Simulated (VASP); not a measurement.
# WC (P1) in VASP: further runs

The runs below take WC through single point, with PBE+D3(BJ).

Program: VASP 6.6.1. These are calculated values, not measurements. Logs are shortened: lines on timing, memory, paths and dates and some standing lists are left out, and cuts for length are marked.

## (1) The cell of the first run

The typed cell holds 16 atoms: a = 5.877 Å, b = 5.089 Å, c = 5.771 Å, α = 90.00°, β = 90.00°, γ = 90.00°.

## (2) Single point, PBE+D3(BJ)

Contents of INCAR:

```
SYSTEM = WC
  ALGO = Normal
  EDIFF = 1E-6
  ENCUT = 520
  GGA = PE
  ISIF = 2
  ISMEAR = -1
  IVDW = 12
  LASPH = .TRUE.
  LCHARG = .FALSE.
  LREAL = Auto
  LWAVE = .FALSE.
  NBANDS = 86
  NELM = 100
  PREC = Accurate
  SIGMA = 0.36
```

Contents of KPOINTS:

```
k-points
0
G
  3 3 3
  0 0 0
```

Contents of POSCAR:

```
WC
1.0
   -2.9383650000     -5.0893970000      0.0000000000
    4.4075470000     -2.5446980000      0.0000000000
    0.0000000000      0.0000000000      5.7713130000
W C
8 8
Direct
    0.7566889291      0.5011241548     -0.0147973260
    0.7307641946      0.4687986158      0.4964035047
    0.5091437963     -0.0155754865      0.0022525204
    0.5340367457      0.0046272637      0.5121018389
    0.2381093640      0.5099099843      0.0136710658
    0.2624169974      0.5352131062      0.4888662251
    0.0028064183     -0.0030978045      0.0108987331
   -0.0072918180      0.0015369041      0.5127256137
    0.5097109145      0.6660432007      0.2477079306
    0.4972917144      0.6710364219      0.7616291128
    0.2523691352      0.1989207679      0.2675994180
    0.2647210347      0.1708766856      0.7500892778
    0.0101250113      0.6895788018      0.2692628177
    0.0256384559      0.6697909612      0.7515100983
    0.7380628621      0.1912624146      0.2669929702
    0.7833988361      0.1574144805      0.7582676594
```

Potentials or basis: VASP PAW PBE potentials, release 64 (W_sv, C).

Command:

```bash
$ cat potpaw_PBE.64/W_sv/POTCAR potpaw_PBE.64/C/POTCAR > POTCAR
$ mpirun -np 1 vasp_std > vasp.out
```

OUTCAR:

```text
SYSTEM = WC
   EDIFF = 1E-6
   ENCUT = 520
   GGA = PE
   ISIF = 2
   ISMEAR = -1
   IVDW = 12
   LASPH = .TRUE.
   LREAL = Auto
   NELM = 100
   PREC = Accurate
 IVDW          = 12

 ion  position               nearest neighbor table
   1  0.757  0.501  0.985-  10 2.18  16 2.19  14 2.25   9 2.26  15 2.27  13 2.41   2 2.83   5 2.83
                             3 2.86   7 2.91   7 2.95   2 2.96   3 3.01   5 3.05
   2  0.731  0.469  0.496-  15 1.94   9 2.18  16 2.21  10 2.30  13 2.38  14 2.49   4 2.63   6 2.77
                             1 2.83   8 2.83   1 2.96   4 2.96   8 3.12   6 3.14
   3  0.509  0.984  0.002-  10 2.12   9 2.15  12 2.25  15 2.29  16 2.31  11 2.41   4 2.83   1 2.86
                             5 2.89   7 2.90   4 2.95   7 2.98   1 3.01   5 3.11
   4  0.534  0.005  0.512-  15 2.08  16 2.18  10 2.24  12 2.26   9 2.31  11 2.39   2 2.63   8 2.70
                             3 2.83   6 2.88   3 2.95   2 2.96   6 3.14   8 3.18
   5  0.238  0.510  0.014-  14 2.12  11 2.16  13 2.19   9 2.24  10 2.26  12 2.31   6 2.75   1 2.83
                             7 2.84   3 2.89   7 2.95   6 3.03   1 3.05   3 3.11
   6  0.262  0.535  0.489-  13 2.10   9 2.12  11 2.14  14 2.17  10 2.20  12 2.39   5 2.75   2 2.77
                             8 2.86   4 2.88   5 3.03   4 3.14   2 3.14   8 3.15
   7  0.003  0.997  0.011-  16 2.11  13 2.16  14 2.24  11 2.32  12 2.33  15 2.36   5 2.84   8 2.88
                             8 2.90   3 2.90   1 2.91   1 2.95   5 2.95   3 2.98
   8  0.993  0.002  0.513-  16 2.04  13 2.12  14 2.19  12 2.27  15 2.28  11 2.31   4 2.70   2 2.83
                             6 2.86   7 2.88   7 2.90   2 3.12   6 3.15   4 3.18
   9  0.510  0.666  0.248-   6 2.12   3 2.15   2 2.18   5 2.24   1 2.26   4 2.31
  10  0.497  0.671  0.762-   3 2.12   1 2.18   6 2.20   4 2.24   5 2.26   2 2.30
  11  0.252  0.199  0.268-   6 2.14   5 2.16   8 2.31   7 2.32   4 2.39   3 2.41
  12  0.265  0.171  0.750-   3 2.25   4 2.26   8 2.27   5 2.31   7 2.33   6 2.39
  13  0.010  0.690  0.269-   6 2.10   8 2.12   7 2.16   5 2.19   2 2.38   1 2.41
  14  0.026  0.670  0.752-   5 2.12   6 2.17   8 2.19   7 2.24   1 2.25   2 2.49
  15  0.738  0.191  0.267-   2 1.94   4 2.08   1 2.27   8 2.28   3 2.29   7 2.36
  16  0.783  0.157  0.758-   8 2.04   7 2.11   4 2.18   1 2.19   2 2.21   3 2.31

  LATTYP: Found a simple orthorhombic cell.
 ALAT       =     5.0893966704
 B/A-ratio  =     1.1339876559
 C/A-ratio  =     1.1547006399

  Lattice vectors:

 A1 = (   4.4075470000,  -2.5446980000,   0.0000000000)
 A2 = (   0.0000000000,   0.0000000000,   5.7713130000)
 A3 = (  -2.9383650000,  -5.0893970000,   0.0000000000)

Analysis of symmetry for initial positions (statically):
=====================================================================
 Subroutine PRICEL returns:
 Original cell was already a primitive cell.

 Routine SETGRP: Setting up the symmetry group for a
 simple orthorhombic supercell.

 Subroutine GETGRP returns: Found  1 space group operations
 (whereof  1 operations were pure point group operations)
 out of a pool of  8 trial point group operations.

The static configuration has the point symmetry C_1 .

Analysis of symmetry for dynamics (positions and initial velocities):
=====================================================================
 Subroutine PRICEL returns:
 Original cell was already a primitive cell.

 Routine SETGRP: Setting up the symmetry group for a
 simple orthorhombic supercell.

 Subroutine GETGRP returns: Found  1 space group operations
 (whereof  1 operations were pure point group operations)
 out of a pool of  8 trial point group operations.

The dynamic configuration has the point symmetry C_1 .

 Subroutine INISYM returns: Found  1 space group operations
 (whereof  1 operations are pure point group operations),
 and found     1 'primitive' translations

----------------------------------------------------------------------------------------

                                     Primitive cell

  volume of cell :     172.6142

  direct lattice vectors                    reciprocal lattice vectors
    -2.938365000 -5.089397000  0.000000000    -0.085081324 -0.147365202  0.000000000
     4.407547000 -2.544698000  0.000000000     0.170162681 -0.098243479  0.000000000
     0.000000000  0.000000000  5.771313000     0.000000000  0.000000000  0.173270796

  length of vectors
     5.876729592  5.089396670  5.771313000     0.170162670  0.196486944  0.173270796

  position of ions in fractional coordinates (direct lattice)
     0.756688929  0.501124155  0.985202674
     0.730764195  0.468798616  0.496403505
     0.509143796  0.984424514  0.002252520
     0.534036746  0.004627264  0.512101839
     0.238109364  0.509909984  0.013671066
     0.262416997  0.535213106  0.488866225
[... 8 lines left out ...]
     0.738062862  0.191262415  0.266992970
     0.783398836  0.157414481  0.758267659

  ion indices of the primitive-cell ions
   primitive index   ion index
                 1           1
                 2           2
                 3           3
                 4           4
                 5           5
                 6           6
[... 8 lines left out ...]
                15          15
                16          16

----------------------------------------------------------------------------------------

 KPOINTS: k-points

Automatic generation of k-mesh.
 Grid dimensions read from file:
 generate k-points for:    3    3    3

 Generating k-lattice:

  Cartesian coordinates                     Fractional coordinates (reciprocal lattice)
    -0.028360441 -0.049121734  0.000000000     0.333333333  0.000000000  0.000000000
     0.056720894 -0.032747826  0.000000000     0.000000000  0.333333333  0.000000000
     0.000000000  0.000000000  0.057756932     0.000000000  0.000000000  0.333333333

  Length of vectors
     0.056720890  0.065495648  0.057756932

  Shift w.r.t. Gamma in fractional coordinates (k-lattice)
     0.000000000  0.000000000  0.000000000

 Subroutine IBZKPT returns following result:
 ===========================================

 Found     14 irreducible k-points:

 Following reciprocal coordinates:
            Coordinates               Weight
  0.000000  0.000000  0.000000      1.000000
  0.333333  0.000000  0.000000      2.000000
  0.000000  0.333333  0.000000      2.000000
  0.333333  0.333333  0.000000      2.000000
 -0.333333  0.333333  0.000000      2.000000
  0.000000  0.000000  0.333333      2.000000
  0.333333  0.000000  0.333333      2.000000
 -0.333333  0.000000  0.333333      2.000000
  0.000000  0.333333  0.333333      2.000000
  0.000000  0.333333 -0.333333      2.000000
  0.333333  0.333333  0.333333      2.000000
 -0.333333  0.333333 -0.333333      2.000000
 -0.333333 -0.333333  0.333333      2.000000
  0.333333 -0.333333 -0.333333      2.000000
   k-points           NKPTS =     14   k-points in BZ     NKDIM =     14   number of bands    NBANDS=     86
   number of dos      NEDOS =    301   number of ions     NIONS =     16
   total plane-waves  NPLWV =  92160
   dimension x,y,z NGX =    48 NGY =   40 NGZ =   48
   dimension x,y,z NGXF=    96 NGYF=   80 NGZF=   96
   ions per type =               8   8
   NGX,Y,Z   is equivalent  to a cutoff of  13.58, 13.07, 13.83 a.u.
   NGXF,Y,Z  is equivalent  to a cutoff of  27.16, 26.13, 27.65 a.u.
 SYSTEM =  WC
   PREC   = accura    normal or accurate (medium, high low for compatibility)
   ISTART =      0    job   : 0-new  1-cont  2-samecut
   ICHARG =      2    charge: 1-file 2-atom 10-const
   ISPIN  =      1    spin polarized calculation?
   LNONCOLLINEAR =      F non collinear calculations
   LSORBIT =      F    spin-orbit coupling
   LASPH  =      T    aspherical Exc in radial PAW
   ENCUT  =  520.0 eV  38.22 Ry    6.18 a.u.  10.93  9.46 10.73*2*pi/ulx,y,z
   NELM   =    100;   NELMIN=  2; NELMDL= -5     # of ELM steps
   EDIFF  = 0.1E-05   stopping-criterion for ELM
   LREAL  =      T    real-space projection
   EDIFFG = 0.1E-04   stopping-criterion for IOM
   NSW    =      0    number of steps for IOM
   IBRION =     -1    ionic relax: 0-MD 1-quasi-New 2-CG
   NFREE  =      0    steps in history (QN), initial steepest desc. (CG)
   ISIF   =      2    stress and relaxation
   ISYM   =      2    0-nonsym 1-usesym 2-fastsym
   POTIM  = 0.5000    time-step for ionic-motion
   TEBEG  =    0.0;   TEEND  =   0.0 temperature during run
   PSTRESS=    0.0 pullay stress
   NELECT =     144.0000    total number of electrons
   NUPDOWN=      -1.0000    fix difference up-down
   EMIN   =  10.00;   EMAX   =-10.00  energy-range for DOS
   EFERMI =   0.00;   METHOD = LEGACY
   ISMEAR =    -1;   SIGMA  =   0.36  broadening in eV -4-tet -1-fermi 0-gaus
   EFERMI_NEDOS =   21; number of points for ismear=-14 and -15
   IALGO  =     38    algorithm
   IMIX   =      4    mixing-type and parameters
     AMIX     =   0.40;   BMIX     =  1.00
     AMIX_MAG =   1.60;   BMIX_MAG =  1.00
  volume/ion in A,a.u.               =      10.79        72.80
  Fermi-wavevector in a.u.,A,eV,Ry     =   1.541121  2.912297 32.314577  2.375054
  Thomas-Fermi vector in A             =   2.647112
   LORBIT       =      0    0 simple, 1 ext, 2 COOP (PROOUT), +10 PAW based schemes
   GGA     = PE    functional components
   LHFCALC =     F    Hartree Fock is set to
   AEXX    =    0.0000 exact exchange contribution
   IVDW    =    12    specifies the selected vdW correction
   LEPSILON=     F    determine dielectric tensor
   LRPA    =     F    only Hartree local field effects (RPA)
 non-spin polarized calculation
  energy-cutoff  :      520.00
  volume of cell :      172.61
 maximum number of plane-waves:      4688
 NGX is ok and might be reduce to    48
   NGX = 21   NGY = 19   NGZ = 21

 number of electron     144.0000002 magnetization

 Free energy of the ion-electron system (eV)
  ---------------------------------------------------
  ext. energy  EPLUGINS =         0.00000000
  ---------------------------------------------------
  free energy    TOTEN  =      -176.57140626 eV

  energy without entropy =     -174.76684649  energy(sigma->0) =     -175.66912638

 E-fermi :  10.8038     XC(G=0): -13.5621

 val. band max:       10.7371065133   @ k =   0.3333   0.0000   0.3333
 cond. band min:      10.8495882699   @ k =   0.0000   0.0000   0.0000
 fundamental gap:      0.1124817566
 Fermi energy:        10.8037826102

 k-point     1 :       0.0000    0.0000    0.0000
  band No.  band energies     occupation
      1     -63.5367      2.00000
      2     -63.4972      2.00000
      3     -63.4885      2.00000
      4     -63.4525      2.00000
      5     -63.3876      2.00000
      6     -63.3682      2.00000
[... 76 lines left out ...]
     83      14.4338      0.00008
     84      14.6545      0.00005

 k-point     2 :       0.3333    0.0000    0.0000
  band No.  band energies     occupation
      1     -63.5307      2.00000
      2     -63.5038      2.00000
      3     -63.4877      2.00000
      4     -63.4506      2.00000
      5     -63.3857      2.00000
      6     -63.3726      2.00000
[... 1033 lines left out ...]
     83      14.2366      0.00014
     84      14.4020      0.00009

 k-point    14 :       0.3333   -0.3333   -0.3333
  band No.  band energies     occupation
      1     -63.5210      2.00000
      2     -63.5040      2.00000
      3     -63.4919      2.00000
      4     -63.4469      2.00000
      5     -63.3884      2.00000
      6     -63.3686      2.00000
[... 76 lines left out ...]
     83      14.1524      0.00018
     84      14.2307      0.00015
 [bands above 84 left out]

------------------------ aborting loop because EDIFF is reached ----------------------------------------

 Edisp (eV)   -7.10050

 E8    (eV) :    -3.2550

  FORCE on cell =-STRESS in cart. coord.  units (eV):
  Direction    XX          YY          ZZ          XY          YZ          ZX
  --------------------------------------------------------------------------------------
  -------------------------------------------------------------------------------------
  Total      -1.11799    -4.86437   -11.08047    -0.54451    -1.36325     1.72051
  in kB     -10.37696   -45.15027  -102.84707    -5.05403   -12.65345    15.96954
  external pressure =      -52.79 kB  Pullay stress =        0.00 kB

 VOLUME and BASIS-vectors are now :
 -----------------------------------------------------------------------------
  energy-cutoff  :      520.00
  volume of cell :      172.61
      direct lattice vectors                 reciprocal lattice vectors
    -2.938365000 -5.089397000  0.000000000    -0.085081324 -0.147365202  0.000000000
     4.407547000 -2.544698000  0.000000000     0.170162681 -0.098243479  0.000000000
     0.000000000  0.000000000  5.771313000     0.000000000  0.000000000  0.173270796

 POSITION                                       TOTAL-FORCE (eV/Angst)
 -----------------------------------------------------------------------------------
     -0.01470     -5.12630      5.68591         0.022943      0.333022      2.318672
     -0.08100     -4.91210      2.86490         3.812026     -6.327965      2.152109
      2.84285     -5.09630      0.01300         2.772188     -0.976532      0.741540
     -1.54880     -2.72970      2.95550         1.619353      5.241561     -0.701183
      1.54780     -2.50940      0.07890        -2.140251     -1.629700     -2.046381
      1.58790     -2.69750      2.82140        -2.556433      2.736883      3.208099
[... 8 lines left out ...]
     -1.32570     -4.24300      1.54090        -3.370061      0.186101     -3.266732
     -1.60810     -4.38760      4.37620         1.974628      2.062892      0.778851
 -----------------------------------------------------------------------------------
    total drift:                                0.013323     -0.008539     -0.009435

  FREE ENERGIE OF THE ION-ELECTRON SYSTEM (eV)
  ---------------------------------------------------
  free  energy   TOTEN  =      -183.6719106351 eV

  energy  without entropy=     -181.8673508704  energy(sigma->0) =     -182.76963075
```

It took 4.2 min on 1 thread of AMD EPYC 9R45 (Zen 5), shared host; peak memory 0.33 GiB.

Results:

```
Free energy                : -183.6719 eV
Pressure                   : -5.3 GPa
Largest force              : 7.695 eV/Å
Band gap on the k mesh     : zero (bands 72 and 73 overlap by 0.07 eV)
Dispersion energy per atom : -0.444 eV
```

Forces in eV/Å, atoms in the order of the input:
```
W    0.023  0.333  2.319
W    3.812 -6.328  2.152
W    2.772 -0.977  0.742
W    1.619  5.242 -0.701
W   -2.140 -1.630 -2.046
W   -2.556  2.737  3.208
W    0.392 -1.991 -0.187
W   -1.525 -3.807 -1.259
C    0.608 -0.275 -0.149
C   -0.979 -0.299 -0.530
C   -1.652  1.196 -0.692
C    0.115  0.360  0.702
C   -0.288  1.623 -1.426
C    1.193  1.567  0.357
C   -3.370  0.186 -3.267
C    1.975  2.063  0.779
```

Stress tensor (GPa, compression positive):
```
 -1.04  -0.51   1.60
 -0.51  -4.52  -1.27
  1.60  -1.27 -10.28
```

Caveat: the k points lie up to 0.41 Å⁻¹ apart; so wide a smearing shifts energies and pressures; spin-orbit coupling is left out, which moves the levels of the heavy elements; forces of over 1 eV/Å act on the atoms, so gaps and moduli don't describe the material at rest.

## (3) Single point, PBE+D3(BJ)

Contents of INCAR:

```
SYSTEM = WC
PREC = Accurate
ENCUT = 520
EDIFF = 1E-7
ISMEAR = -1
SIGMA = 0.36
LREAL = Auto
LASPH = .TRUE.
NELM = 60
ALGO = Normal
ISIF = 2
LWAVE = .FALSE.
LCHARG = .FALSE.
GGA = PE
IVDW = 12
NBANDS = 86
```

Contents of KPOINTS:

```
Automatic mesh
0
G
  3 3 3
  0 0 0
```

Contents of POSCAR:

```
WC
1.0
   -2.9383650000     -5.0893970000      0.0000000000
    4.4075470000     -2.5446980000      0.0000000000
    0.0000000000      0.0000000000      5.7713130000
W C
8 8
Direct
    0.7629967055      0.4931456919     -0.0114185455
    0.7671238144      0.5049724409      0.5078567044
    0.5040802258     -0.0275727763      0.0312407246
    0.5227313028      0.0327790865      0.4867176672
    0.2616952251      0.5111133449     -0.0051114885
    0.2718688017      0.5148554902      0.4806531893
    0.0040387447      0.0013538837     -0.0069654860
    0.0141698792     -0.0074335504      0.5214411348
    0.5551677901      0.6643345161      0.2482623971
    0.5143080542      0.6714675500      0.7175836764
    0.2650846371      0.1762012793      0.2494406386
    0.2652475346      0.1897867617      0.7548542247
   -0.0115066603      0.6205694987      0.2676167451
   -0.0025251726      0.6668970566      0.7716788190
    0.7506750234      0.1548383296      0.2344180605
    0.7616213998      0.1683525246      0.7344949061
```

Potentials or basis: VASP PAW PBE potentials, release 64 (W_sv, C).

Command:

```bash
$ cat potpaw_PBE.64/W_sv/POTCAR potpaw_PBE.64/C/POTCAR > POTCAR
$ mpirun -np 1 vasp_std > vasp.out
```

Run time: 4.6 min. Hardware: 1 thread of AMD EPYC 9R45 (Zen 5), shared host; peak memory 0.33 GiB.

It converged, with:

```
Free energy                : -183.3409 eV
Pressure                   : -4.7 GPa
Largest force              : 7.172 eV/Å
Band gap on the k mesh     : 0.05 eV (least direct gap 0.34 eV)
Dispersion energy per atom : -0.444 eV
```

Forces in eV/Å, atoms in the order of the input:
```
W   -0.213  0.784  1.660
W   -0.928  1.266 -0.581
W    2.882 -2.063 -6.236
W   -2.110  3.146  3.397
W   -1.304  0.907  0.424
W   -0.994  1.306  2.461
W   -0.116 -0.693  1.973
W    0.944 -0.944 -3.357
C    1.321  2.976  0.474
C    1.052 -0.144  2.446
C   -0.082  0.870 -0.142
C   -0.687  0.655 -0.591
C    1.171 -4.305 -2.434
C   -0.311 -1.598 -1.907
C   -0.438 -2.097  0.770
C   -0.186 -0.066  1.643
```

Stress tensor (GPa, compression positive):
```
-4.36  0.60  1.22
 0.60 -3.25  0.94
 1.22  0.94 -6.55
```

Levels at points of the mesh, in eV from the valence-band top:
```tsv
k point	band 68	band 69	band 70	band 71	band 72	band 73	band 74	band 75	band 76	band 77
(0.00, 0.00, 0.00)	-0.88	-0.73	-0.34	-0.33	-0.12	0.22	0.88	1.11	1.66	2.01
```

Caveat: the cell stands under tension; so wide a smearing shifts energies and pressures; spin-orbit coupling is left out, which moves the levels of the heavy elements; forces of over 1 eV/Å act on the atoms, so gaps and moduli don't describe the material at rest. A k mesh can miss the band edges.

(Part 1 of 2 ends here.)

The gap in the log of VASP goes by the Fermi energy; the results here count the filled bands.